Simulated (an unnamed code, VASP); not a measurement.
# Ga15S16: VASP beside the unnamed code

Aim: how closely do two programs agree when they are given the same cell, functional and k mesh? The structure shown is the end of the VASP relaxation below.

Main program and level: unnamed code; plane waves, with VASP 6.6.1 beside it; single point at PBE.

### Step 1. The structure

The cell holds 31 atoms: 15 Ga and 16 S. Its edges and angles: a = 7.286 Å, b = 7.286 Å, c = 17.038 Å, α = 90.0°, β = 90.0°, γ = 120.0°. It derives from GaS. Nearest the centre at fractional (0.333, 0.167, 0.823): S22 at 2.08 Å, S20 at 2.22 Å, S21 at 2.29 Å, Ga8 at 3.22 Å, Ga2 at 3.65 Å, Ga3 at 3.65 Å, Ga1 at 3.66 Å, S29 at 4.14 Å. The cell carries charge −1.

### Step 2. VASP: relaxation, PBE

This run makes the geometry at which the two programs are then compared.

Lines of VASP's logs that name or quote its potential files are left out.

Contents of INCAR:

```
SYSTEM = Ga15S16
PREC = Normal
ENCUT = 300
EDIFF = 1E-05
NELM = 120
ISMEAR = 0
SIGMA = 0.05
LREAL = Auto
ALGO = Fast
GGA = PE
NELECT = 142
LORBIT = 11
LWAVE = True
LCHARG = .FALSE.
NCORE = 8
IBRION = 1
NSW = 50
ISIF = 2
EDIFFG = -0.03
POTIM = 0.3
MAXMIX = 40
ISYM = 0
```

Contents of POSCAR:

```
Ga15S16
1.0
    7.2862163590      0.0000000000      0.0000000000
   -3.6431081796      6.3100484646      0.0000000000
    0.0000000000      0.0000000000     17.0378239567
Ga S
15 16
Direct
    0.3158246852      0.6581447925      0.8411291805
    0.8399664063      0.1817603772      0.8395266891
    0.8402680591      0.6584716591      0.8399667833
    0.1664655287      0.3337967299      0.3188389497
    0.1665686526      0.8329183821      0.3187713138
    0.6672243123      0.3336648344      0.3189036895
    0.6668544342      0.8334215988      0.3191265182
    0.3366444085      0.1699141597      0.6338133599
    0.3487482949      0.6761132525      0.6930794725
    0.8277707274      0.1522457946      0.6918295720
    0.8290545221      0.6772746002      0.6926466850
    0.1670683747      0.3333519228      0.1732480856
    0.1670382870      0.8336347371      0.1731792875
    0.6666132862      0.3332571504      0.1734436669
    0.6666426185      0.8331760512      0.1737771745
    0.3336156683      0.1668892713      0.3830395106
    0.3334172624      0.6668383275      0.3833423722
    0.8337137433      0.1669912595      0.3833557529
    0.8336756953      0.6668286845      0.3833609242
    0.1749662550      0.3203653013      0.8834917032
    0.1729467795      0.8485937201      0.8878191121
    0.6328168863      0.3159851798      0.8752560024
    0.6657897391      0.8328899017      0.8919752137
    0.3336842199      0.1668605979      0.1098064229
    0.3335248895      0.6666478839      0.1098531661
    0.8333289973      0.1664904044      0.1100158431
    0.8334864150      0.6667629761      0.1099550913
    0.1613857874      0.3434261971      0.6157201978
    0.1615805335      0.8209366727      0.6157582689
    0.6855846843      0.3441855038      0.6159102032
    0.6660730661      0.8339566758      0.6160418969
```

Contents of KPOINTS:

```
Automatic mesh
0
Gamma
2 2 1
0 0 0
```

The projector-augmented-wave data sets are Ga and S (PBE family, release 64).

On the command line:

```console
> mpirun -np 8 vasp_std
```

Numbers of over 12 decimals in the logs are rounded to 6 here.

The log of the run:

```text
[banner, memory and clock lines left out]
running    8 mpi-ranks, on    1 nodes
[...]
|                                                                             |
|           W    W    AA    RRRRR   N    N  II  N    N   GGGG   !!!           |
|           W    W   A  A   R    R  NN   N  II  NN   N  G    G  !!!           |
|           W    W  A    A  R    R  N N  N  II  N N  N  G       !!!           |
|           W WW W  AAAAAA  RRRRR   N  N N  II  N  N N  G  GGG   !            |
|           WW  WW  A    A  R   R   N   NN  II  N   NN  G    G                |
|           W    W  A    A  R    R  N    N  II  N    N   GGGG   !!!           |
|                                                                             |
|     For optimal performance we recommend to set                             |
|       NCORE = 2 up to number-of-cores-per-socket                            |
|     NCORE specifies how many cores store one orbital (NPAR=cpu/NCORE).      |
|     This setting can greatly improve the performance of VASP for DFT.       |
[...]
RMM:   9    -0.124682332441E+03    0.50032E-01   -0.20744E-01   701   0.120E+00    0.408E-01
[...]
RMM:  14    -0.124680444840E+03   -0.27423E-04   -0.36417E-04   720   0.459E-02    0.319E-02
RMM:  15    -0.124680426972E+03    0.17868E-04   -0.13901E-04   699   0.256E-02    0.137E-02
RMM:  16    -0.124680430492E+03   -0.35201E-05   -0.33643E-05   477   0.129E-02
   1 F= -.12468043E+03 E0= -.12467994E+03  d E =-.124680E+03
[... from here on, the cycles between the ionic steps are left out ...]
   2 F= -.12468123E+03 E0= -.12468077E+03  d E =-.802152E-03
   3 F= -.12468183E+03 E0= -.12468139E+03  d E =-.597578E-03
   4 F= -.12468209E+03 E0= -.12468167E+03  d E =-.260246E-03
   5 F= -.12468291E+03 E0= -.12468252E+03  d E =-.817208E-03
   6 F= -.12468285E+03 E0= -.12468246E+03  d E =0.623486E-04
   7 F= -.12468282E+03 E0= -.12468244E+03  d E =0.235588E-04
   8 F= -.12468281E+03 E0= -.12468243E+03  d E =0.119149E-04
   9 F= -.12468263E+03 E0= -.12468225E+03  d E =0.184023E-03
  10 F= -.12468276E+03 E0= -.12468239E+03  d E =-.134091E-03
  11 F= -.12468357E+03 E0= -.12468322E+03  d E =-.811059E-03
 BRION: g(F)=  0.176E-03 g(S)=  0.000E+00 retain N=  5 mean eig= 4.57
 eig:   7.411  5.704  5.704  2.010  2.010
 reached required accuracy - stopping structural energy minimisation
 writing wavefunctions
```

Hardware: 8 MPI ranks of Intel Xeon Platinum 8259CL at 2.50GHz (Skylake/Cascade Lake), shared host.

Parts of OUTCAR (step 2):

```text
  Total       11.6097182     11.4205800      4.6632676      0.0293087     -0.1490745     -0.1234531
  in kB       23.7456125     23.3587639      9.5378840      0.0599458     -0.3049054     -0.2525014
  external PRESSURE =      18.8807535 kB  Pullay stress =       0.0000000 kB

 POSITION                                       TOTAL-FORCE (eV/Angst)
 -----------------------------------------------------------------------------------
     -0.09689      4.15140     14.33762        -0.001494     -0.000513      0.007902
      5.45807      1.14333     14.30747        -0.000188     -0.001119      0.005140
      3.72307      4.15480     14.32002        -0.002863      0.000396      0.002256
     -0.00214      2.10662      5.42716         0.000177      0.000350     -0.004097
     -1.82008      5.25586      5.42614        -0.001512      0.001577     -0.004659
      3.64675      2.10617      5.42900        -0.001297      0.000276     -0.003363
      1.82252      5.25967      5.43363        -0.000338     -0.000443     -0.002621
      1.83686      1.07494     10.80021         0.001888      0.001396      0.005391
      0.07930      4.26609     11.81528        -0.000833      0.001902      0.004224
      5.47889      0.95950     11.79678         0.002165     -0.004531      0.000871
      3.56928      4.27990     11.80474         0.007683      0.003470      0.007072
      0.00268      2.10384      2.94794        -0.001039     -0.000168     -0.003588
     -1.81984      5.26004      2.94666         0.000172      0.001303     -0.005294
      3.64273      2.10316      2.95078         0.000821     -0.000689     -0.002229
[...]
-----------------------------------------------------------------------------------
    total drift:                                0.006989     -0.006355     -0.073081

  FREE ENERGIE OF THE ION-ELECTRON SYSTEM (eV)
  ---------------------------------------------------
  free  energy   TOTEN  =      -124.6835709819 eV

  energy  without entropy=     -124.6828657694  energy(sigma->0) =     -124.68321838

 reached required accuracy - stopping structural energy minimisation

[... 3 further parts left out ...]
[key lines of the parts left out:]
E-fermi :   2.3866
```

The cell is charged against a uniform background. The gap is read on the k-mesh alone, so it is an upper bound where the band edges lie off the mesh. The data set Ga keeps the semicore shell frozen, which is cheaper and a little less accurate.

### Step 3. The unnamed code: single point, PBE

The unnamed code runs on its default PAW (the set named soft_2) files.

The same cell, functional, mesh and smearing now go to the unnamed code, which takes its cutoff from its data sets.

Contents of input.yaml:

```yaml
crystal:
  lattice:
    - [7.28621636, 0.0, 0.0]
    - [-3.64310818, 6.31004846, 0.0]
    - [0.0, 0.0, 17.03782396]
  atoms:
    - { symbol: Ga, position: [0.31565373, 0.65790301, 0.84151681] }
    - { symbol: Ga, position: [0.83969142, 0.18119268, 0.8397476] }
    - { symbol: Ga, position: [0.84019603, 0.6584425, 0.84048407] }
    - { symbol: Ga, position: [0.16663246, 0.33385132, 0.31853627] }
    - { symbol: Ga, position: [0.16666941, 0.83293521, 0.31847619] }
    - { symbol: Ga, position: [0.66739089, 0.33378099, 0.31864381] }
    - { symbol: Ga, position: [0.66690176, 0.8335382, 0.3189156] }
    - { symbol: Ga, position: [0.33727813, 0.17035425, 0.63389609] }
    - { symbol: Ga, position: [0.34892368, 0.67607938, 0.69347356] }
    - { symbol: Ga, position: [0.8279825, 0.15205866, 0.69238779] }
    - { symbol: Ga, position: [0.82900203, 0.67826786, 0.69285471] }
    - { symbol: Ga, position: [0.16707375, 0.33341102, 0.17302333] }
    - { symbol: Ga, position: [0.1670342, 0.83359757, 0.17294841] }
    - { symbol: Ga, position: [0.66659983, 0.33330271, 0.17318981] }
    - { symbol: Ga, position: [0.66658053, 0.83316683, 0.17356569] }
    - { symbol: S, position: [0.3333955, 0.16676875, 0.38286479] }
    - { symbol: S, position: [0.33343138, 0.6667748, 0.38315013] }
    - { symbol: S, position: [0.83366368, 0.16702961, 0.38318357] }
    - { symbol: S, position: [0.8337517, 0.66685674, 0.3831505] }
    - { symbol: S, position: [0.17510025, 0.32006117, 0.88346017] }
    - { symbol: S, position: [0.17249947, 0.8486416, 0.88803333] }
    - { symbol: S, position: [0.63136417, 0.31526535, 0.87459552] }
    - { symbol: S, position: [0.6656718, 0.83298767, 0.89255015] }
    - { symbol: S, position: [0.33373295, 0.16690578, 0.10960554] }
    - { symbol: S, position: [0.33380728, 0.66685832, 0.10976903] }
    - { symbol: S, position: [0.8333699, 0.16648595, 0.10993962] }
    - { symbol: S, position: [0.83334533, 0.66677897, 0.10988655] }
    - { symbol: S, position: [0.16151641, 0.34377794, 0.61593038] }
    - { symbol: S, position: [0.16186844, 0.82105461, 0.61589763] }
    - { symbol: S, position: [0.68619927, 0.34451702, 0.61613008] }
    - { symbol: S, position: [0.66601536, 0.83314815, 0.61617542] }
total_charge: -1
hamiltonian:
  xc: pbe
  pseudopotentials: { kind: paw }
kpoints:
  mp_grid: { grid: [2, 2, 1] }
scf:
  occupations: { method: gaussian, width: 0.05 }
  n_extra_bands: 11
output:
  forces: true
  eigenvalues: true
```

On the command line:

```console
> dft run input.yaml --threads 8 --pin off --max-ram 18432MiB --backend cpu --events-out ev --progress --plain --runs-dir out
```

The log of the run:

```text
scf.n_extra_bands = 11 over 146 filled bands (N_el = 292.0): the run solves 157 bands
Engine: dft, aarch64-unknown-linux-gnu
Pseudopotentials: kind: paw
Pseudopotential: Ga, paw, valence charge 13, recommended cutoff 420 eV (normal), Ga.paw
Pseudopotential: S, paw, valence charge 6, recommended cutoff 420 eV (normal), S.paw
Functional definition: PBE
  parameter kappa = 0.804
  parameter beta = 0.066725
  exchange = pbe_x(kappa = kappa, mu = beta*pi^2/3)
  correlation = pbe_c(beta = beta)
Crystal: 31 atoms, lattice volume = 783.337 Å³
Basis set: ecut = 420 eV, 15285 PW (Γ), exchange–correlation on 100×100×240 points (8 copies of the dense FFT grid, shifted against one another)
Bands: 157, of which v1, the nominal top of the filled ones, is band 146 counted from 1 (145 counted from 0)
Symmetry: 1 space group operations
Space group: P1 (ITA 1), of the structure as read, at distance tolerance 9.2e-5 Å
k-points: 4
Non-local potential: Ga, projectors of the file, l = 0: 2, l = 1: 2, l = 2: 3, l = 3: 1
Non-local potential: S, projectors of the file, l = 0: 2, l = 1: 2, l = 2: 2
PAW form: soft (Blöchl's): semilocal exchange-correlation on the pseudo side does not see the compensation charge
PAW one-centre angular grid: Ga, 590 points (default); XC on 64 Gauss nodes
PAW one-centre angular grid: S, 110 points (default); XC on 64 Gauss nodes
Initial density: superposition of atomic densities (neutral atoms scaled as one to the charged cell's electrons: chi_scale 0, normalization atom), corrected by the library's trained network
Initial wavefunctions: pseudopotential atomic-orbital guess
Functional: x = pbe(κ = 0.804, μ = 0.219515), c = pbe(β = 0.066725)
SCF iter   1: F=—  HF=-71191.387961 eV  |F-HF|=—  |Δ(HF+E_count)|=         —  Δρ=1.16e-2  dr2=2.69e0  ethr=1.77e-3  ⟨swp⟩=5.8  Hψ=2446  notcnv=0
preconditioner: auto → Resta (q_TF=auto, 2.315 Å⁻¹)  ε∞=4.4  [insulator: Δε(μ)=1.210 eV  Ē_g=12.208 eV  σ=0.050 eV  W_gap=1.00  n_scr=174 (ndim 8)  ℏωp=22.7 eV  f_vac=0.146  D(μ)=0.00/eV (n_scr^D=0)  ε∞_Penn≈4.4]
SCF iter   2: F=—  HF=-71190.771014 eV  |F-HF|=—  |Δ(HF+E_count)|=   6.17e-1  Δρ=3.16e-3  dr2=4.41e-1  ethr=9.20e-4  ⟨swp⟩=4.0  Hψ=1424  notcnv=0  defer=11
SCF iter   3: F=—  HF=-71190.621001 eV  |F-HF|=—  |Δ(HF+E_count)|=   1.50e-1  Δρ=2.14e-3  dr2=1.78e-1  ethr=1.51e-4  ⟨swp⟩=4.2  Hψ=1195  notcnv=0  defer=11
SCF iter   4: F=—  HF=-71190.558013 eV  |F-HF|=—  |Δ(HF+E_count)|=   6.30e-2  Δρ=1.17e-3  dr2=4.09e-2  ethr=6.09e-5  ⟨swp⟩=2.8  Hψ=1384  notcnv=0  defer=6
SCF iter   5: F=—  HF=-71190.542921 eV  |F-HF|=—  |Δ(HF+E_count)|=   1.51e-2  Δρ=4.35e-4  dr2=5.08e-3  ethr=1.40e-5  ⟨swp⟩=3.0  Hψ=1208  notcnv=0  defer=6
SCF iter   6: F=—  HF=-71190.542703 eV  |F-HF|=—  |Δ(HF+E_count)|=   2.17e-4  Δρ=2.21e-4  dr2=1.92e-3  ethr=1.74e-6  ⟨swp⟩=2.2  Hψ=1376  notcnv=0  defer=4
SCF iter   7: F=—  HF=-71190.542760 eV  |F-HF|=—  |Δ(HF+E_count)|=   5.65e-5  Δρ=1.50e-4  dr2=8.88e-4  ethr=6.59e-7  ⟨swp⟩=2.0  Hψ=785  notcnv=0  defer=4
SCF iter   8: F=—  HF=-71190.542782 eV  |F-HF|=—  |Δ(HF+E_count)|=   2.23e-5  Δρ=5.89e-5  dr2=7.37e-5  ethr=3.04e-7  ⟨swp⟩=2.0  Hψ=683  notcnv=0  defer=4
SCF iter   9: F=—  HF=-71190.543252 eV  |F-HF|=—  |Δ(HF+E_count)|=   4.70e-4  Δρ=1.79e-5  dr2=7.88e-6  ethr=2.52e-8  ⟨swp⟩=2.0  Hψ=1063  notcnv=0  defer=4
SCF iter  10: F=—  HF=-71190.543256 eV  |F-HF|=—  |Δ(HF+E_count)|=   4.13e-6  Δρ=8.67e-6  dr2=6.55e-7  ethr=2.70e-9  ⟨swp⟩=2.0  Hψ=1063  notcnv=0  defer=4
SCF iter  11: F=—  HF=-71190.543257 eV  |F-HF|=—  |Δ(HF+E_count)|=   2.51e-7  Δρ=3.77e-6  dr2=1.62e-7  ethr=2.24e-10  ⟨swp⟩=2.0  Hψ=1208  notcnv=0  defer=4
SCF iter  12: F=-71190.543257 eV  HF=-71190.543257 eV  |F-HF|=9.58e-9  |Δ(HF+E_count)|=   2.03e-7  Δρ=1.34e-6  dr2=4.29e-8  ethr=3.42e-11  ⟨swp⟩=10.0  Hψ=2983  notcnv=0
SCF 1 converged in 12 iterations: F = -71190.543257 eV  dr2 = 4.29e-8
  greatest PAW one-centre occupation: 0.995 electrons in one spin orbital (limit 2), on the Ga atom at site 7 (counted from 0), in its partial waves of l = 2
SCF converged after 12 iterations
Free energy (F): -71190.543257 eV
Harris-Foulkes:  -71190.543257 eV  (|F-HF|=9.58e-9)
Internal energy: -71190.542000 eV  (E = F + TS)
E sigma→0 (E₀):  -71190.542629 eV
Entropy (-TS):   -0.001257 eV (-0.041 meV/atom)
Fermi energy:    5.389066 eV
--- Per-component energies (eV) ---
  E_band       = -1678.166397
  E_kinetic    = 3434.160926
  E_local      = -43383.053365  (includes V_loc(G=0)·N_el)
  E_nonlocal   = 6835.416998
  E_hartree    = 19977.767381
  E_xc         = -2586.351570
  E_vxc        = -2262.515941  (∫ρ·V_xc dr)
  E_paw        = -39443.479505  (= ΣΔE_a)
  E_vpaw       = -6257.707499  (= ΣTr[D̂ρ^β])
  E_aug_tail   = -0.001683  (compensation charges beyond the density's cutoff)
  E_ewald      = -16025.001182
  E_smearing   = -0.001257  (= −TS)
  E_closure    = -0.000000  (closes the sum)
  E_deformation_potential = -10.501632  (in the stress; not in F)
  Σ components = -71190.543257   (vs F -71190.543257, Δ=0.00e0)
--- Forces (eV/Å), atoms counted from 1 ---
  atom   1  Ga    -0.02709978    -0.01813429     0.11426625
  atom   2  Ga    -0.00706892     0.03040690     0.10065405
  atom   3  Ga     0.01950255    -0.02256255     0.10046175
  atom   4  Ga    -0.00014914    -0.00172612     0.08432725
  atom   5  Ga    -0.00037679     0.00026617     0.08657039
  atom   6  Ga    -0.00152210    -0.00104089     0.08406064
  atom   7  Ga     0.00044480     0.00007383     0.08109864
  atom   8  Ga     0.00593601     0.00414437    -0.08346015
  atom   9  Ga     0.01740373     0.01439587    -0.06493510
  atom  10  Ga     0.00346941    -0.02499437    -0.07362006
  atom  11  Ga    -0.01020725     0.01514129    -0.06524391
  atom  12  Ga     0.00021998    -0.00015197    -0.08757793
  atom  13  Ga     0.00112503     0.00149323    -0.08983467
  atom  14  Ga     0.00114778    -0.00082749    -0.08520593
  atom  15  Ga     0.00088592     0.00176617    -0.09079659
  atom  16  S      0.00289160    -0.00020863    -0.14030458
  atom  17  S     -0.00129751     0.00120245    -0.13351773
  atom  18  S      0.00148772     0.00201779    -0.13293667
  atom  19  S      0.00042872    -0.00018432    -0.13249569
  atom  20  S     -0.14671141     0.07092712    -0.08062669
  atom  21  S     -0.00941960    -0.16213796    -0.07942848
  atom  22  S      0.14462047     0.07788104    -0.10292087
  atom  23  S     -0.00599576    -0.00815452    -0.07342989
  atom  24  S     -0.00177255    -0.00123371     0.10724728
  atom  25  S     -0.00412291    -0.00163084     0.10687138
  atom  26  S     -0.00070669     0.00219222     0.10706124
  atom  27  S      0.00228508    -0.00044764     0.10638548
  atom  28  S      0.13642368    -0.07702839     0.09975696
  atom  29  S      0.00149060     0.16488487     0.09750507
  atom  30  S     -0.11760722    -0.07045808     0.09902415
  atom  31  S     -0.00572379     0.00411200     0.14097805
  max |Σ_I F_I| component: 6.63e-5 eV/Å
--- Band table (eV) ---
  k-point 0: bands = [... 142 lower, 4.1384, 4.6084, 5.2217, 5.3113, 5.4668, 5.5629, 5.5901, 5.5927, ... 7 higher]
  k-point 1: bands = [... 142 lower, 4.2636, 4.5600, 4.9918, 5.0672, 6.2493, 6.2588, 6.2726, 6.2777, ... 7 higher]
  k-point 2: bands = [... 142 lower, 4.2533, 4.5410, 5.0283, 5.0946, 6.2480, 6.2589, 6.2737, 6.2768, ... 7 higher]
  k-point 3: bands = [... 142 lower, 4.2575, 4.5598, 5.0097, 5.0686, 6.2489, 6.2586, 6.2727, 6.2776, ... 7 higher]
```

Elapsed: 12 s, on 8 threads of Arm Neoverse N1, shared host; peak memory 2.7 GiB; 93 s of CPU time.

### Step 4. Side by side

Known differences besides the PAW data sets themselves: the data sets hold 292 valence electrons in the unnamed code (default PAW (the set named soft_2) files) and 142 in VASP; the cutoff is 420 eV in the unnamed code and 300 eV in VASP (PREC = Normal, projectors in real space); VASP leaves aspherical gradient terms in its spheres out (LASPH is not set), the unnamed code keeps them. Total energies have different zeros and are not compared.

Compared:

| quantity | unnamed code | VASP | difference |
| --- | --- | --- | --- |
| gap on the k mesh (eV) | 0.155 | 0.173 | -0.018 |

At this near-relaxed geometry the largest component of a force difference is 157 meV/Å.

### Step 5. What moves the difference

The difference is large enough to ask for its cause, so further runs change the set-up of one program at a time, as the table lists.

| run | r.m.s. force difference (meV/Å) |
| --- | --- |
| as above | 71 |
| norm-conserving potentials (cutoff 1088 eV) | 71 |

The further unnamed-code run took 42 s on 8 threads of Arm Neoverse N1, shared host.

### Step 6. Outcome

| Property | Result |
| --- | --- |
| r.m.s. force difference (single point, PBE) | 71 meV/Å |

The r.m.s. force difference is 71 meV/Å (single point, PBE), beyond the 12 meV/Å picked in this series as the mark of a large difference. For single point, PBE: no further run halves the r.m.s. force difference; only the unnamed code's side was varied. 1 further run on this material is not shown. How closely two codes agree says nothing of how well the functional describes the real material.

[Lines on the potential files, build, host, timing and source positions are cut from VASP's logs without a mark.]

[Logs are printed without paths, hosts, clocks, repeated set-up lines and the standing remarks that a program may print on its own settings, such as how far it seeks lower states.]

[Hosts, paths, dates, database ids (printed as entryN), source tags and the programs' standing remarks are cut or masked in the printed files.]
